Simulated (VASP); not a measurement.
A run of VASP 6.6.1:

The input INCAR:

```
SYSTEM = Cs2RhCl5O
PREC = Accurate
ENCUT = 520
EDIFF = 1E-5
ISMEAR = -1
SIGMA = 0.05
LREAL = Auto
LASPH = .TRUE.
NELM = 100
ALGO = Normal
ISIF = 2
LWAVE = .FALSE.
LCHARG = .TRUE.
GGA = PE
IBRION = 0
NSW = 40
POTIM = 1.0
TEBEG = 1500.0
TEEND = 1500.0
ISYM = 0
NELMIN = 4
RANDOM_SEED = 884824 0 0
MDALGO = 2
SMASS = 0
```

Contents of KPOINTS:

```
regular mesh
0
G
  1 1 1
  0 0 0
```

Contents of POSCAR:

```
Cs2RhCl5O
1.0
    3.7797860000     -8.9502700000      0.0000000000
    3.7797860000      8.9502700000      0.0000000000
    0.0000000000      0.0000000000      8.6243830000
Cs Rh Cl O
4 2 10 2
Direct
    0.5302080000      0.4697920000      0.2500000000
    0.4697920000      0.5302080000      0.7500000000
    0.2429190000      0.7570810000      0.2500000000
    0.7570810000      0.2429190000      0.7500000000
    0.8918820000      0.1081180000      0.2500000000
    0.1081180000      0.8918820000      0.7500000000
    0.7539055000      0.2460945000      0.2500000000
    0.2460945000      0.7539055000      0.7500000000
    0.6612120000      0.8861480000      0.4500420000
    0.8861480000      0.6612120000      0.5499580000
    0.6612120000      0.8861480000      0.0499580000
    0.8861480000      0.6612120000      0.9500420000
    0.3387880000      0.1138520000      0.5499580000
    0.1138520000      0.3387880000      0.4500420000
    0.3387880000      0.1138520000      0.9500420000
    0.1138520000      0.3387880000      0.0499580000
    0.9941600000      0.0058400000      0.2500000000
    0.0058400000      0.9941600000      0.7500000000
```

Potentials or basis: VASP PAW PBE potentials, release 64 (Cs_sv, Rh_pv, Cl, O).

Launch:

```console
$ cat potpaw_PBE.64/Cs_sv/POTCAR potpaw_PBE.64/Rh_pv/POTCAR potpaw_PBE.64/Cl/POTCAR potpaw_PBE.64/O/POTCAR > POTCAR
$ mpirun -np 1 vasp_gam > vasp.out
```

Hardware: 1 thread of Intel(R) Xeon(R) Platinum 8559C (Emerald Rapids), with other jobs on the host.

**Question.** How long does it take, and how much memory?

**Answer.** Wall time 26 min on 1 thread of Intel(R) Xeon(R) Platinum 8559C (Emerald Rapids), on a shared host, peak memory 0.83 GiB. Counts: scf iterations 281, k points 1, ion steps 40.
